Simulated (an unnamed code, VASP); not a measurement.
# Se in two plane-wave programs, part 2 of 2

Wanted: the spread between two codes on one cell, functional and k mesh. The cell is taken from a series of VASP runs on this material, whose earlier steps may have relaxed, scaled or displaced it; both programs get it as it stands. Other levels of theory on this material are compared in a session of their own.

VASP 6.6.1 and the unnamed code.

So far. Step 2 (VASP: band structure, PBE, spin-orbit coupling): The run ends at a pressure of 1.37 GPa, with forces up to 0.0066 eV/Å.

## (3) the unnamed code: band structure, PBE, spin-orbit coupling

Level of this step: the unnamed code beside VASP: Kohn-Sham DFT, plane waves, PBE, spin-orbit coupling (unnamed code).

The unnamed code runs on its fully relativistic PAW (standard-fr) files.

The same cell, functional, mesh and smearing now go to the unnamed code, which takes its cutoff from its data sets.

input.yaml

```yaml
crystal:
  lattice:
    - [4.355170062, 0.0, 0.0]
    - [-2.177585031, 3.771687911, 0.0]
    - [0.0, 0.0, 4.94945]
  atoms:
    - { symbol: Se, position: [0.2329604053, 0.0, 0.166666667] }
    - { symbol: Se, position: [0.0, 0.2329604053, 0.833333333] }
    - { symbol: Se, position: [0.7670395947, 0.7670395947, 0.5] }
hamiltonian:
  xc: pbe
  pseudopotentials: { kind: paw_fr }
magnetization:
  noncollinear: true
  spin_orbit: true
kpoints:
  mp_grid: { grid: [8, 8, 6] }
  band_path:
    path:
      - [0.0, 0.0, 0.0]
      - [0.13333, 0.0, 0.0]
      - [0.3, 0.0, 0.0]
      - [0.46667, 0.0, 0.0]
      - [0.46667, 0.06667, 0.0]
      - [0.41111, 0.17778, 0.0]
      - [0.35556, 0.28889, 0.0]
      - [0.28889, 0.28889, 0.0]
      - [0.17778, 0.17778, 0.0]
      - [0.06667, 0.06667, 0.0]
      - [0.0, 0.0, 0.03333]
      - [0.0, 0.0, 0.2]
      - [0.0, 0.0, 0.36667]
      - [0.0, 0.0, 0.43333]
      - [0.0, 0.0, 0.5]
      - [0.16667, 0.0, 0.5]
      - [0.3, 0.0, 0.5]
      - [0.46667, 0.0, 0.5]
      - [0.48889, 0.02222, 0.5]
      - [0.46667, 0.06667, 0.5]
      - [0.41111, 0.17778, 0.5]
      - [0.35556, 0.28889, 0.5]
      - [0.28889, 0.28889, 0.5]
      - [0.17778, 0.17778, 0.5]
      - [0.06667, 0.06667, 0.5]
      - [0.5, 0.0, 0.46667]
      - [0.5, 0.0, 0.3]
      - [0.5, 0.0, 0.13333]
      - [0.33333, 0.33333, 0.0]
      - [0.33333, 0.33333, 0.16667]
      - [0.33333, 0.33333, 0.33333]
      - [0.33333, 0.33333, 0.5]
    npoints: 1
scf:
  occupations: { method: gaussian, width: 0.02 }
  n_extra_bands: 14
output:
  forces: true
  stress: true
  eigenvalues: true
```

On the command line:

```console
> dft run input.yaml --threads 2 --pin off --max-ram 4608MiB --backend cpu --events-out ev --progress --plain --runs-dir out
```

Numbers of over 12 decimals in the logs are rounded to 6 here.

Output:

```text
scf.n_extra_bands = 14 over 48 filled bands (N_el = 48.0): the run solves 62 bands
Engine: dft, x86_64-unknown-linux-gnu
Pseudopotentials: kind: paw_fr
Pseudopotential: Se, paw_fr, valence charge 16, recommended cutoff 420 eV (normal), Se.paw#standard-fr
Functional definition: PBE
  parameter kappa = 0.804
  parameter beta = 0.066725
  exchange = pbe_x(kappa = kappa, mu = beta*pi^2/3)
  correlation = pbe_c(beta = beta)
non-collinear run that drives no moment, with spin-orbit: no starting moment large enough to seed its density (crystal.atoms[].spin), no starting occupations that ask for one, no magnetisation constraint and no magnetic field, so the semilocal B_xc is pinned to zero
Crystal: 3 atoms, lattice volume = 81.301 Å³
Basis set: ecut = 420 eV, 1583 PW (Γ), exchange–correlation on 60×60×72 points (8 copies of the dense FFT grid, shifted against one another)
Bands: 62, of which v1, the nominal top of the filled ones, is band 48 counted from 1 (47 counted from 0)
Symmetry: 6 space group operations + 6 with time reversal
Magnetic group: BNS 154.42 (UNI 1272), of the structure as read, at distance tolerance 4.3e-5 Å
k-points: 50 of 384 (time reversal used)
Projection manifold: j_resolved (fully-relativistic pseudo-atomic orbitals)
Non-local potential: Se, projectors of the file, l = 0: 2, l = 1: 4, l = 2: 6, l = 3: 2
PAW form: soft (Blöchl's): semilocal exchange-correlation on the pseudo side does not see the compensation charge
PAW one-centre angular grid: Se, 590 points (default); XC on 96 Gauss nodes
Initial density: superposition of atomic densities (chi_scale 0.1, normalization cell)
Initial wavefunctions: pseudopotential atomic-orbital guess
Functional: x = pbe(κ = 0.804, μ = 0.219515), c = pbe(β = 0.066725)
SCF iter   1: F=—  HF=-16407.776203 eV  |F-HF|=—  |Δ(HF+E_count)|=         —  Δρ=2.72e-2  dr2=3.75e-1  dr2_m=0.00e0 (ungated)  ethr=3.10e-3  |M|=0.00e0 ∫|m|=0.00e0 μB  |m|>n=0.0e0 m-floor=0.0e0 τ_xc=0.0e0  β_m=0.30  ⟨swp⟩=8.7  Hψ=14328  notcnv=0  defer=40
preconditioner: auto → Resta (q_TF=auto, 2.499 Å⁻¹)  ε∞=3.2  [insulator: Δε(μ)=1.029 eV  Ē_g=11.661 eV  σ=0.020 eV  W_gap=1.00  n_scr=20 (ndim 8)  ℏωp=17.5 eV  f_vac=0.055  D(μ)=0.00/eV (n_scr^D=0)  ε∞_Penn≈3.2]
spin=Noncollinear: Resta preconditioning applied to the charge; magnetization (m_x, m_y, m_z) channels mix plain (no charge-response kernel on spin).
SCF iter   2: F=—  HF=-16407.740560 eV  |F-HF|=—  |Δ(HF+E_count)|=   3.56e-2  Δρ=1.96e-2  dr2=1.96e-1  dr2_m=0.00e0 (ungated)  ethr=7.82e-4  |M|=0.00e0 ∫|m|=0.00e0 μB  |m|>n=0.0e0 m-floor=0.0e0 τ_xc=0.0e0  β_m=0.65  ⟨swp⟩=2.0  Hψ=3828  notcnv=0  defer=207
SCF iter   3: F=—  HF=-16407.712361 eV  |F-HF|=—  |Δ(HF+E_count)|=   2.82e-2  Δρ=1.73e-3  dr2=2.11e-3  dr2_m=0.00e0 (ungated)  ethr=4.08e-4  |M|=0.00e0 ∫|m|=0.00e0 μB  |m|>n=0.0e0 m-floor=0.0e0 τ_xc=0.0e0  β_m=0.68  ⟨swp⟩=2.3  Hψ=3497  notcnv=0  defer=300
SCF iter   4: F=—  HF=-16407.713377 eV  |F-HF|=—  |Δ(HF+E_count)|=   1.02e-3  Δρ=6.60e-4  dr2=2.55e-4  dr2_m=0.00e0 (ungated)  ethr=4.39e-6  |M|=0.00e0 ∫|m|=0.00e0 μB  |m|>n=0.0e0 m-floor=0.0e0 τ_xc=0.0e0  β_m=0.76  ⟨swp⟩=2.0  Hψ=5412  notcnv=0  defer=394
SCF iter   5: F=—  HF=-16407.713687 eV  |F-HF|=—  |Δ(HF+E_count)|=   3.10e-4  Δρ=2.12e-4  dr2=3.85e-5  dr2_m=0.00e0 (ungated)  ethr=5.30e-7  |M|=0.00e0 ∫|m|=0.00e0 μB  |m|>n=0.0e0 m-floor=0.0e0 τ_xc=0.0e0  β_m=0.80  ⟨swp⟩=2.0  Hψ=5106  notcnv=0  defer=394
SCF iter   6: F=—  HF=-16407.713744 eV  |F-HF|=—  |Δ(HF+E_count)|=   5.78e-5  Δρ=5.34e-5  dr2=2.46e-6  dr2_m=0.00e0 (ungated)  ethr=8.02e-8  |M|=0.00e0 ∫|m|=0.00e0 μB  |m|>n=0.0e0 m-floor=0.0e0 τ_xc=0.0e0  β_m=0.90  ⟨swp⟩=2.0  Hψ=3606  notcnv=0  defer=394
SCF iter   7: F=-16407.713751 eV  HF=-16407.713751 eV  |F-HF|=1.28e-7  |Δ(HF+E_count)|=   6.91e-6  Δρ=8.32e-6  dr2=5.58e-8  dr2_m=0.00e0 (ungated)  ethr=2.08e-10  |M|=0.00e0 ∫|m|=0.00e0 μB  |m|>n=0.0e0 m-floor=0.0e0 τ_xc=0.0e0  ⟨swp⟩=8.9  Hψ=15240  notcnv=0
SCF 1 converged in 7 iterations: F = -16407.713751 eV  dr2 = 5.58e-8
  greatest PAW one-centre occupation: 0.999 electrons in one spin orbital (limit 2), on the Se atom at site 2 (counted from 0), in its partial waves of l = 2
NSCF: frozen V_eff on 32 k-points
SCF converged after 7 iterations
Magnetization: |M| = 0.0000 μB,  M = (+0.0000, +0.0000, +0.0000) μB
Absolute magnetization: 0.0000 μB (∫|m|)
  site 0: m = (+0.0000, +0.0000, +0.0000) μB, |m| = 0.0000 μB  (R = 0.99 Å)
  site 1: m = (+0.0000, +0.0000, +0.0000) μB, |m| = 0.0000 μB  (R = 0.99 Å)
  site 2: m = (+0.0000, +0.0000, +0.0000) μB, |m| = 0.0000 μB  (R = 0.99 Å)
Free energy (F): -16407.713751 eV
Harris-Foulkes:  -16407.713751 eV  (|F-HF|=1.28e-7)
Internal energy: -16407.713751 eV  (E = F + TS)
E sigma→0 (E₀):  -16407.713751 eV
Fermi energy:    7.471447 eV
--- Per-component energies (eV) ---
  E_band       = -1221.668454
  E_kinetic    = 351.298343
  E_local      = -7653.748547  (includes V_loc(G=0)·N_el)
  E_nonlocal   = -1782.451015
  E_hartree    = 3751.616626
  E_xc         = -310.690119
  E_vxc        = -291.831632  (∫ρ·V_xc dr)
  E_paw        = -5737.281622  (= ΣΔE_a)
  E_vpaw       = 651.837094  (= ΣTr[D̂ρ^β])
  E_aug_tail   = -0.001786  (compensation charges beyond the density's cutoff)
  E_ewald      = -5026.455632
  E_smearing   = -0.000000  (= −TS)
  E_closure    = -0.000000  (closes the sum)
  Σ components = -16407.713751   (vs F -16407.713751, Δ=0.00e0)
--- Forces (eV/Å), atoms counted from 1 ---
  atom   1  Se    -0.02079842     0.00000000     0.00000000
  atom   2  Se     0.01039921    -0.01801196     0.00000000
  atom   3  Se     0.01039921     0.01801196     0.00000000
  max |Σ_I F_I| component: 1.73e-17 eV/Å
--- Stress (GPa, compression-positive) ---
        0.771553      -0.000000       0.000000
       -0.000000       0.771553       0.000000
        0.000000       0.000000       2.321758
  P = ⅓ Tr σ = 1.2883 GPa (12.883 kbar)
--- Band table (eV; the first three rows and the last of 50) ---
  k-point 0: bands = [... 44 lower, 4.9898, 4.9898, 6.4997, 6.4997, 8.6080, 8.6080, 8.7818, 8.7818, ... 10 higher]
  k-point 1: bands = [... 44 lower, 5.2295, 5.2877, 6.3160, 6.3204, 8.3700, 8.4567, 8.5272, 8.6022, ... 10 higher]
  k-point 2: bands = [... 44 lower, 5.6290, 5.6810, 5.8656, 5.8760, 8.0073, 8.1262, 8.1817, 8.2224, ... 10 higher]
  k-point 49: bands = [... 44 lower, 6.3433, 6.3476, 6.9141, 6.9175, 8.1473, 8.1607, 9.4121, 9.4285, ... 10 higher]
```

Run time: 28 s. Hardware: 2 threads of Intel Xeon at 2.60GHz (Ice Lake), shared host; peak memory 0.82 GiB.

The column dr2 measures how far the density is from self-consistency, as an energy; F and HF (Harris–Foulkes) agree once it is small.

## (4) Comparison

Known differences besides the potentials themselves: spin-orbit coupling enters by fully relativistic files in the unnamed code and inside the spheres in VASP; the data sets hold 48 valence electrons in the unnamed code (fully relativistic PAW (standard-fr) files) and 18 in VASP; the cutoff is 420 eV in the unnamed code and 400 eV in VASP. Total energies have different zeros and are not compared.

Both answers:

```
                     quantity  unnamed  VASP  difference
               pressure (GPa)    1.29   1.37       -0.08
gap over the path points (eV)   0.919  0.919      -0.001
```

Levels at points of the path, from each program's valence-band top (eV; 8 filled, then empty):

```
k (reciprocal lattice)                                                                        unnamed                                                                           VASP
     0.000 0.000 0.000  -3.67 -3.67 -2.03 -2.03 -2.01 -2.01 -0.50 -0.50 1.61 1.61 1.78 1.78 1.95 1.95  -3.67 -3.67 -2.03 -2.03 -2.02 -2.02 -0.51 -0.51 1.61 1.61 1.78 1.78 1.95 1.95
     0.133 0.000 0.000  -3.69 -3.54 -2.00 -1.94 -1.68 -1.66 -0.61 -0.60 1.55 1.59 1.69 1.73 2.04 2.10  -3.69 -3.54 -2.00 -1.95 -1.69 -1.67 -0.61 -0.60 1.55 1.59 1.69 1.73 2.05 2.10
     0.300 0.000 0.000  -3.76 -3.63 -2.19 -2.08 -1.72 -1.58 -0.93 -0.89 1.71 1.75 1.86 1.89 2.86 2.88  -3.76 -3.63 -2.19 -2.08 -1.72 -1.59 -0.94 -0.89 1.71 1.75 1.86 1.89 2.87 2.88
     0.467 0.000 0.000  -3.59 -3.54 -2.93 -2.89 -1.71 -1.69 -1.02 -1.01 1.75 1.76 2.04 2.05 3.89 3.90  -3.59 -3.54 -2.93 -2.90 -1.71 -1.69 -1.03 -1.01 1.75 1.76 2.04 2.05 3.90 3.90
     0.467 0.067 0.000  -3.50 -3.50 -2.95 -2.94 -1.78 -1.76 -1.11 -1.11 1.83 1.84 2.17 2.18 3.90 3.90  -3.50 -3.50 -2.96 -2.95 -1.78 -1.76 -1.11 -1.11 1.83 1.84 2.17 2.18 3.90 3.90
     0.411 0.178 0.000  -3.29 -3.28 -2.93 -2.90 -2.16 -2.12 -1.47 -1.47 2.25 2.27 2.70 2.71 3.69 3.69  -3.29 -3.28 -2.93 -2.91 -2.16 -2.12 -1.48 -1.47 2.24 2.26 2.71 2.71 3.70 3.70
     0.356 0.289 0.000  -2.99 -2.97 -2.90 -2.84 -2.66 -2.60 -1.72 -1.72 2.78 2.80 3.02 3.04 3.50 3.50  -2.99 -2.97 -2.91 -2.85 -2.66 -2.61 -1.72 -1.72 2.77 2.80 3.02 3.03 3.51 3.51
     0.289 0.289 0.000  -3.18 -3.10 -2.77 -2.72 -2.51 -2.51 -1.67 -1.67 2.64 2.67 3.02 3.03 3.42 3.43  -3.18 -3.10 -2.78 -2.73 -2.51 -2.51 -1.67 -1.67 2.64 2.66 3.01 3.02 3.43 3.43
     0.178 0.178 0.000  -3.53 -3.44 -2.22 -2.16 -1.72 -1.71 -1.16 -1.14 1.99 2.02 2.14 2.16 2.67 2.67  -3.53 -3.44 -2.23 -2.17 -1.73 -1.72 -1.16 -1.14 1.99 2.02 2.14 2.16 2.68 2.68
     0.067 0.067 0.000  -3.66 -3.53 -2.01 -1.98 -1.72 -1.72 -0.58 -0.57 1.57 1.57 1.71 1.73 2.01 2.07  -3.65 -3.53 -2.02 -1.98 -1.73 -1.72 -0.58 -0.57 1.56 1.57 1.71 1.73 2.01 2.07
```

At this near-relaxed geometry the largest component of a force difference is 27 meV/Å. Among the levels compared at these points, filled levels agree within 9 meV and empty ones within 10 meV.

## (5) Further runs

Further runs change the set-up of one program: the unnamed code's method, potentials or start, or VASP's data sets, cutoff or form of LDA. The table gives the unnamed code less VASP for each quantity, since a change that brings one quantity closer may part another.

```
                                        run  r.m.s. force difference (meV/Å)  pressure (GPa)  gap over the path points (eV)
                                   as above                               16          -0.082                        -6.0e-4
   unnamed's larger PAW set (cutoff 580 eV)                               19          -0.095                         0.0041
norm-conserving potentials (cutoff 1170 eV)                              1.9         -0.0025                         -0.015
```

Wall times of the further runs, in the table's order: the unnamed code 54 s and the unnamed code 90 s, on 2 threads of Intel Xeon at 2.60GHz (Ice Lake), shared host.

## (6) Results

```
r.m.s. force difference (band structure, PBE, spin-orbit coupling) : 16 meV/Å
```

In words: The r.m.s. force difference is 16 meV/Å (band structure, PBE, spin-orbit coupling), beyond the 12 meV/Å picked in this series as the mark of a large difference. Band structure, PBE, spin-orbit coupling, the unnamed code's larger PAW set (cutoff 580 eV): the difference in gap over the path points goes from -6.0e-4 to 0.0041 eV. Band structure, PBE, spin-orbit coupling, norm-conserving potentials (cutoff 1170 eV): r.m.s. force difference goes from 16 to 1.9 meV/Å; the difference in pressure goes from -0.082 to -0.0025 GPa; the difference in gap over the path points goes from -6.0e-4 to -0.015 eV. 12 further runs of this series are not shown here. Such differences can come from data sets, numerical settings and the points named under the comparisons, not from the functional's error against experiment.

[Lines on the potential files, build, host, timing and source positions are cut from VASP's logs without a mark.]

[Logs are printed without paths, hosts, clocks, repeated set-up lines and the standing remarks that a program may print on its own settings, such as how far it seeks lower states.]

[Hosts, paths, dates, database ids (printed as entryN), source tags and the programs' standing remarks are cut or masked in the printed files.]
